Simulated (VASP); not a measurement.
# BaPtO3 (P1) in VASP: further runs

The runs below take BaPtO3 through single point, with PBEsol.

All numbers are computed with VASP 6.6.1; they aren't measurements. Logs are shortened: lines on timing, memory, paths and dates and some standing lists are left out, and cuts for length are marked.

## 1. The cell of the first run

The typed cell holds 5 atoms: a = 4.154 Å, b = 4.157 Å, c = 4.073 Å, α = 91.54°, β = 89.84°, γ = 88.21°.

## 2. Single point, PBEsol

File INCAR:

```
SYSTEM = BaPtO3
PREC = Accurate ; ENCUT = 700
EDIFF = 1E-6 ; ISMEAR = 0
SIGMA = 0.15 ; LREAL = .False.
LASPH = .True. ; NELM = 120
ALGO = Normal ; ISIF = 2
LWAVE = .False. ; LCHARG = .False.
GGA = PS ; NBANDS = 31
GGA_COMPAT = .False.
```

File KPOINTS:

```
Automatic mesh
0
Gamma
  4 4 4
  0 0 0
```

File POSCAR:

```
BaPtO3
1.0
    4.1538600000      0.0648000000      0.0063100000
    0.0648000000      4.1556500000     -0.0551900000
    0.0063100000     -0.0551900000      4.0721700000
Ba Pt O
1 1 3
Direct
    0.0053600000      0.0159100000      0.0123800000
    0.5127600000      0.4963800000      0.5014100000
    0.4944400000      0.4849800000      0.0550700000
    0.5707400000      0.9975600000      0.5097900000
    0.0154739962      0.5044711977      0.4994378795
```

Potentials or basis: VASP PAW PBE potentials, release 64 (Ba_sv, Pt_sv_GW, O).

The run is started by

```sh
cat potpaw_PBE.64/Ba_sv/POTCAR potpaw_PBE.64/Pt_sv_GW/POTCAR potpaw_PBE.64/O/POTCAR > POTCAR
mpirun -np 1 vasp_std > vasp.out
```

OUTCAR:

```text
SYSTEM = BaPtO3
   PREC = Accurate
   ENCUT = 700
   EDIFF = 1E-6
   ISMEAR = 0
   LREAL = .False.
   LASPH = .True.
   NELM = 120
   ISIF = 2
   GGA = PS

 ion  position               nearest neighbor table
   1  0.005  0.016  0.012-   4 2.71   4 2.73   5 2.80   3 2.84   3 2.86   5 2.94   5 2.95   5 2.95
                             3 2.96   4 3.11   4 3.11   3 3.12   2 3.41   2 3.53   2 3.54   2 3.59
   2  0.513  0.496  0.501-   3 1.82   5 2.07   4 2.08   5 2.09   4 2.10   3 2.26   1 3.41   1 3.53
                             1 3.54   1 3.59   1 3.61   1 3.64   1 3.64   1 3.65
   3  0.494  0.485  0.055-   2 1.82   2 2.26   1 2.84   1 2.86   1 2.96   1 3.12
   4  0.571  0.998  0.510-   2 2.08   2 2.10   1 2.71   1 2.73   1 3.11   1 3.11
   5  0.015  0.504  0.499-   2 2.07   2 2.09   1 2.80   1 2.94   1 2.95   1 2.95

  LATTYP: Found a triclinic cell.
 ALAT       =     7.1684464700
 B/A-ratio  =     0.5795356382
 C/A-ratio  =     0.5681215424
 COS(alpha) =     0.0028565691
 COS(beta)  =     0.5542366119
 COS(gamma) =     0.5992277284

  Lattice vectors:

 A1 = (  -4.2249700000,  -4.1652600000,  -4.0232900000)
 A2 = (  -4.1538600000,  -0.0648000000,  -0.0063100000)
 A3 = (  -0.0063100000,   0.0551900000,  -4.0721700000)

Analysis of symmetry for initial positions (statically):
=====================================================================
 Subroutine PRICEL returns:
 Original cell was already a primitive cell.

 Routine SETGRP: Setting up the symmetry group for a
 triclinic supercell.

 Subroutine GETGRP returns: Found  1 space group operations
 (whereof  1 operations were pure point group operations)
 out of a pool of  2 trial point group operations.

The static configuration has the point symmetry C_1 .

Analysis of symmetry for dynamics (positions and initial velocities):
=====================================================================
 Subroutine PRICEL returns:
 Original cell was already a primitive cell.

 Routine SETGRP: Setting up the symmetry group for a
 triclinic supercell.

 Subroutine GETGRP returns: Found  1 space group operations
 (whereof  1 operations were pure point group operations)
 out of a pool of  2 trial point group operations.

The dynamic configuration has the point symmetry C_1 .

 Subroutine INISYM returns: Found  1 space group operations
 (whereof  1 operations are pure point group operations),
 and found     1 'primitive' translations

----------------------------------------------------------------------------------------

                                     Primitive cell

  volume of cell :      70.2638

  direct lattice vectors                    reciprocal lattice vectors
     4.153860000  0.064800000  0.006310000     0.240799246 -0.003760470 -0.000424094
     0.064800000  4.155650000 -0.055190000    -0.003760470  0.240738289  0.003268546
     0.006310000 -0.055190000  4.072170000    -0.000424094  0.003268546  0.245614271

  length of vectors
     4.154370200  4.156521611  4.072548865     0.240828980  0.240789842  0.245636385

  position of ions in fractional coordinates (direct lattice)
     0.005360000  0.015910000  0.012380000
     0.512760000  0.496380000  0.501410000
     0.494440000  0.484980000  0.055070000
     0.570740000  0.997560000  0.509790000
     0.015473996  0.504471198  0.499437880

  ion indices of the primitive-cell ions
   primitive index   ion index
                 1           1
                 2           2
                 3           3
                 4           4
                 5           5

----------------------------------------------------------------------------------------

 KPOINTS: Automatic mesh

Automatic generation of k-mesh.
 Grid dimensions read from file:
 generate k-points for:    4    4    4

 Generating k-lattice:

  Cartesian coordinates                     Fractional coordinates (reciprocal lattice)
     0.060199811 -0.000940117 -0.000106024     0.250000000 -0.000000000 -0.000000000
    -0.000940117  0.060184572  0.000817136     0.000000000  0.250000000  0.000000000
    -0.000106024  0.000817136  0.061403568     0.000000000  0.000000000  0.250000000

  Length of vectors
     0.060207245  0.060197461  0.061409096

  Shift w.r.t. Gamma in fractional coordinates (k-lattice)
     0.000000000  0.000000000  0.000000000

 Subroutine IBZKPT returns following result:
 ===========================================

 Found     36 irreducible k-points:

 Following reciprocal coordinates:
            Coordinates               Weight
  0.000000  0.000000  0.000000      1.000000
  0.250000  0.000000  0.000000      2.000000
  0.500000  0.000000  0.000000      1.000000
 -0.000000  0.250000  0.000000      2.000000
  0.250000  0.250000 -0.000000      2.000000
  0.500000  0.250000 -0.000000      2.000000
[... 16 lines left out ...]
  0.000000 -0.250000  0.250000      2.000000
  0.250000 -0.250000  0.250000      2.000000
 [... further k-points ...]
   k-points           NKPTS =     36   k-points in BZ     NKDIM =     36   number of bands    NBANDS=     31
   number of dos      NEDOS =    301   number of ions     NIONS =      5
   total plane-waves  NPLWV =  46656
   dimension x,y,z NGX =    36 NGY =   36 NGZ =   36
   dimension x,y,z NGXF=    72 NGYF=   72 NGZF=   72
   ions per type =               1   1   3
   NGX,Y,Z   is equivalent  to a cutoff of  14.41, 14.40, 14.70 a.u.
   NGXF,Y,Z  is equivalent  to a cutoff of  28.81, 28.80, 29.39 a.u.
 SYSTEM =  BaPtO3
   PREC   = accura    normal or accurate (medium, high low for compatibility)
   ISTART =      0    job   : 0-new  1-cont  2-samecut
   ICHARG =      2    charge: 1-file 2-atom 10-const
   ISPIN  =      1    spin polarized calculation?
   LNONCOLLINEAR =      F non collinear calculations
   LSORBIT =      F    spin-orbit coupling
   LASPH  =      T    aspherical Exc in radial PAW
   ENCUT  =  700.0 eV  51.45 Ry    7.17 a.u.   8.96  8.97  8.79*2*pi/ulx,y,z
   NELM   =    120;   NELMIN=  2; NELMDL= -5     # of ELM steps
   EDIFF  = 0.1E-05   stopping-criterion for ELM
   LREAL  =      F    real-space projection
   EDIFFG = 0.1E-04   stopping-criterion for IOM
   NSW    =      0    number of steps for IOM
   IBRION =     -1    ionic relax: 0-MD 1-quasi-New 2-CG
   NFREE  =      0    steps in history (QN), initial steepest desc. (CG)
   ISIF   =      2    stress and relaxation
   ISYM   =      2    0-nonsym 1-usesym 2-fastsym
   POTIM  = 0.5000    time-step for ionic-motion
   TEBEG  =    0.0;   TEEND  =   0.0 temperature during run
   PSTRESS=    0.0 pullay stress
   NELECT =      46.0000    total number of electrons
   NUPDOWN=      -1.0000    fix difference up-down
   EMIN   =  10.00;   EMAX   =-10.00  energy-range for DOS
   EFERMI =   0.00;   METHOD = LEGACY
   ISMEAR =     0;   SIGMA  =   0.15  broadening in eV -4-tet -1-fermi 0-gaus
   EFERMI_NEDOS =   21; number of points for ismear=-14 and -15
   IALGO  =     38    algorithm
   IMIX   =      4    mixing-type and parameters
     AMIX     =   0.40;   BMIX     =  1.00
     AMIX_MAG =   1.60;   BMIX_MAG =  1.00
  volume/ion in A,a.u.               =      14.05        94.83
  Fermi-wavevector in a.u.,A,eV,Ry     =   1.421511  2.686266 27.493208  2.020694
  Thomas-Fermi vector in A             =   2.542313
   LORBIT       =      0    0 simple, 1 ext, 2 COOP (PROOUT), +10 PAW based schemes
   GGA     = PS    functional components
   LHFCALC =     F    Hartree Fock is set to
   AEXX    =    0.0000 exact exchange contribution
   IVDW    =     0    specifies the selected vdW correction
   LEPSILON=     F    determine dielectric tensor
   LRPA    =     F    only Hartree local field effects (RPA)
 non-spin polarized calculation
 Gauss-broadening in eV      SIGMA  =   0.15
  energy-cutoff  :      700.00
  volume of cell :       70.26
 maximum number of plane-waves:      2974
   NGX = 17   NGY = 17   NGZ = 17

 number of electron      45.9999997 magnetization

 Free energy of the ion-electron system (eV)
  ---------------------------------------------------
  ext. energy  EPLUGINS =         0.00000000
  ---------------------------------------------------
  free energy    TOTEN  =       -31.24381096 eV

  energy without entropy =      -31.18070066  energy(sigma->0) =      -31.21225581

 E-fermi :   4.1840     XC(G=0): -11.4551

 val. band max:        4.1838524570   @ k =   0.5000  -0.2500   0.2500
 cond. band min:       4.2005093672   @ k =   0.5000   0.0000   0.0000
 fundamental gap:      0.0166569102
 Fermi energy:         4.1839984608

 k-point     1 :       0.0000    0.0000    0.0000
  band No.  band energies     occupation
      1     -95.4472      2.00000
      2     -49.7742      2.00000
      3     -49.3965      2.00000
      4     -49.3509      2.00000
      5     -21.5905      2.00000
      6     -14.4434      2.00000
[... 23 lines left out ...]
     30      11.4343      0.00000
     31      11.5705      0.00000

 k-point     2 :       0.2500    0.0000    0.0000
  band No.  band energies     occupation
      1     -95.4472      2.00000
      2     -49.7742      2.00000
      3     -49.3967      2.00000
      4     -49.3520      2.00000
      5     -21.5521      2.00000
      6     -14.4918      2.00000
[... 23 lines left out ...]
     30      11.7446      0.00000
     31      12.0137      0.00000

 k-point     3 :       0.5000    0.0000    0.0000
  band No.  band energies     occupation
      1     -95.4472      2.00000
      2     -49.7741      2.00000
      3     -49.3968      2.00000
      4     -49.3530      2.00000
      5     -21.5129      2.00000
      6     -14.5586      2.00000
[... 23 lines left out ...]
     30      12.0297      0.00000
     31      12.5793      0.00000

 k-point     4 :      -0.0000    0.2500    0.0000
  band No.  band energies     occupation
      1     -95.4472      2.00000
      2     -49.7742      2.00000
      3     -49.3976      2.00000
      4     -49.3510      2.00000
      5     -21.5524      2.00000
      6     -14.4961      2.00000
[... 635 lines left out ...]
     30      12.5262      0.00000
     31      13.5113      0.00000

 k-point    23 :       0.0000   -0.2500    0.2500
  band No.  band energies     occupation
      1     -95.4472      2.00000
      2     -49.7759      2.00000
      3     -49.3975      2.00000
      4     -49.3509      2.00000
      5     -21.5144      2.00000
      6     -14.2202      2.00000
[... 23 lines left out ...]
     30      11.9585      0.00000
     31      12.2166      0.00000

 k-point    24 :       0.2500   -0.2500    0.2500
  band No.  band energies     occupation
      1     -95.4472      2.00000
      2     -49.7758      2.00000
      3     -49.3976      2.00000
      4     -49.3520      2.00000
      5     -21.4847      2.00000
      6     -14.1969      2.00000
[... 23 lines left out ...]
     30      12.0444      0.00000
     31      12.7395      0.00000

 [... further k-points ...]

------------------------ aborting loop because EDIFF is reached ----------------------------------------

  FORCE on cell =-STRESS in cart. coord.  units (eV):
  Direction    XX          YY          ZZ          XY          YZ          ZX
  --------------------------------------------------------------------------------------
  -------------------------------------------------------------------------------------
  Total       -0.6949117     -2.2604755      2.0622695     -0.8075925      0.7536928     -0.0074645
  in kB      -15.8455973    -51.5440845     47.0245281    -18.4149826     17.1859429     -0.1702073
  external PRESSURE =      -6.7883846 kB  Pullay stress =       0.0000000 kB

 VOLUME and BASIS-vectors are now :
 -----------------------------------------------------------------------------
  energy-cutoff  :      700.00
  volume of cell :       70.26
      direct lattice vectors                 reciprocal lattice vectors
     4.153860000  0.064800000  0.006310000     0.240799246 -0.003760470 -0.000424094
     0.064800000  4.155650000 -0.055190000    -0.003760470  0.240738289  0.003268546
     0.006310000 -0.055190000  4.072170000    -0.000424094  0.003268546  0.245614271

 POSITION                                       TOTAL-FORCE (eV/Angst)
 -----------------------------------------------------------------------------------
      0.02337      0.06578      0.04957         0.282906     -0.292416     -0.112000
      2.16526      2.06834      2.01767         0.374761      0.354486      3.765431
      2.08561      2.04441      0.20061        -0.080914      0.001271     -4.132561
      2.43863      4.15436      2.02450        -0.450647     -0.006374      0.157404
      0.10012      2.06984      2.00605        -0.126106     -0.056968      0.321725
 -----------------------------------------------------------------------------------
    total drift:                               -0.000107      0.000004     -0.000694

  FREE ENERGIE OF THE ION-ELECTRON SYSTEM (eV)
  ---------------------------------------------------
  free  energy   TOTEN  =       -31.2438109597 eV

  energy  without entropy=      -31.1807006597  energy(sigma->0) =      -31.21225581
```

It took 2.9 min on 1 thread of Intel Xeon Platinum 8488C (Sapphire Rapids), shared host; peak memory 0.29 GiB.

Results:

- Free energy: -31.2438 eV
- Pressure: -0.7 GPa
- Largest force: 4.133 eV/Å
- Band gap on the k mesh: zero (bands 23 and 24 overlap by 1.16 eV)

Forces on the atoms (eV/Å):
```
Ba   0.283 -0.292 -0.112
Pt   0.375  0.354  3.765
O   -0.081  0.001 -4.133
O   -0.451 -0.006  0.157
O   -0.126 -0.057  0.322
```

Levels at points of the mesh, in eV from the Fermi level:
| k point | band 21 | band 22 | band 23 | band 24 | band 25 | band 26 |
| --- | --- | --- | --- | --- | --- | --- |
| (0.00, 0.00, 0.00) | -1.83 | -1.39 | -1.09 | -0.73 | -0.29 | 3.76 |
| (0.50, 0.00, 0.00) | -1.61 | -0.55 | -0.11 | 0.02 | 1.53 | 5.71 |
| (0.00, 0.50, 0.00) | -1.73 | -0.75 | -0.34 | -0.19 | 1.31 | 5.76 |
| (0.50, 0.50, 0.00) | -0.35 | -0.26 | -0.25 | 0.26 | 4.16 | 6.18 |
| (0.00, 0.00, 0.50) | -1.62 | -0.81 | -0.04 | -0.02 | 1.36 | 5.89 |
| (0.50, 0.00, 0.50) | -0.26 | -0.11 | -0.05 | 0.13 | 4.77 | 6.17 |
| (0.00, 0.50, 0.50) | -0.47 | -0.22 | -0.17 | -0.06 | 4.40 | 6.28 |
| (0.50, 0.50, 0.50) | 0.26 | 0.41 | 0.43 | 3.84 | 4.58 | 5.15 |

Caveat: the k points lie up to 0.39 Å⁻¹ apart, too coarse for converged energies and pressures of a metal; the PAW data sets were made with another functional, which shifts forces and pressure a little; spin-orbit coupling is left out, which moves the levels of the heavy elements.

## 3. Single point, PBEsol

File INCAR:

```
ALGO     = Normal         # electronic algorithm
EDIFF    = 1E-6           # SCF threshold, eV
ENCUT    = 700            # plane-wave cutoff, eV
GGA      = PS             # functional
GGA_COMPAT= False        
ISIF     = 2              # what is computed and relaxed
ISMEAR   = 0              # smearing method
LASPH    = True           # aspherical terms in the spheres
LCHARG   = False          # write CHGCAR
LREAL    = False          # projectors in reciprocal space
LWAVE    = False          # write WAVECAR
NBANDS   = 31             # bands
NELM     = 120            # most SCF steps
PREC     = Accurate       # precision mode
SIGMA    = 0.15           # smearing width, eV
```

File KPOINTS:

```
k-points
0
Gamma
  4 4 4
```

Edit POSCAR of step 2 so:

```diff
@@ -12,2 +12,2 @@
     0.5707400000      0.9975600000      0.5097900000
-    0.0154739962      0.5044711977      0.4994378795
+    0.0142700000      0.5044900000      0.4994400000
```

Potentials or basis: VASP PAW PBE potentials, release 64 (Ba_sv, Pt_sv_GW, O).

The run is started by

```sh
cat potpaw_PBE.64/Ba_sv/POTCAR potpaw_PBE.64/Pt_sv_GW/POTCAR potpaw_PBE.64/O/POTCAR > POTCAR
mpirun -np 1 vasp_std > vasp.out
```

Run time: 45 s. Hardware: 1 thread of Intel Xeon 6975P-C (Granite Rapids), shared host; peak memory 0.29 GiB.

It converged, with:

- Free energy: -31.2443 eV
- Pressure: -0.7 GPa
- Largest force: 4.131 eV/Å
- Band gap on the k mesh: zero (bands 23 and 24 overlap by 1.17 eV)

Forces on the atoms (eV/Å):
```
Ba   0.282 -0.292 -0.112
Pt   0.315  0.354  3.764
O   -0.089  0.001 -4.130
O   -0.455 -0.005  0.157
O   -0.052 -0.058  0.320
```

Stress tensor (GPa, compression positive):
```
-1.60 -1.84  0.00
-1.84 -5.13  1.72
 0.00  1.72  4.68
```

Levels at points of the mesh, in eV from the Fermi level:
| k point | band 20 | band 21 | band 22 | band 23 | band 24 | band 25 | band 26 | band 27 |
| --- | --- | --- | --- | --- | --- | --- | --- | --- |
| (0.00, 0.00, 0.00) | -1.97 | -1.83 | -1.38 | -1.10 | -0.74 | -0.29 | 3.76 | 4.08 |
| (0.50, 0.00, 0.00) | -2.48 | -1.61 | -0.55 | -0.11 | 0.02 | 1.53 | 5.71 | 6.18 |
| (0.00, 0.50, 0.00) | -2.51 | -1.73 | -0.75 | -0.34 | -0.19 | 1.32 | 5.76 | 6.12 |
| (0.50, 0.50, 0.00) | -1.05 | -0.35 | -0.26 | -0.25 | 0.26 | 4.16 | 6.18 | 6.83 |
| (0.00, 0.00, 0.50) | -2.32 | -1.63 | -0.83 | -0.04 | -0.02 | 1.36 | 5.89 | 6.11 |
| (0.50, 0.00, 0.50) | -1.29 | -0.26 | -0.11 | -0.05 | 0.13 | 4.76 | 6.17 | 6.69 |
| (0.00, 0.50, 0.50) | -1.32 | -0.47 | -0.22 | -0.17 | -0.06 | 4.40 | 6.28 | 6.69 |
| (0.50, 0.50, 0.50) | -0.98 | 0.26 | 0.41 | 0.43 | 3.85 | 4.58 | 5.15 | 5.32 |

Caveat: the k points lie up to 0.39 Å⁻¹ apart, too coarse for converged energies and pressures of a metal; the PAW data sets were made with another functional, which shifts forces and pressure a little; spin-orbit coupling is left out, which moves the levels of the heavy elements.
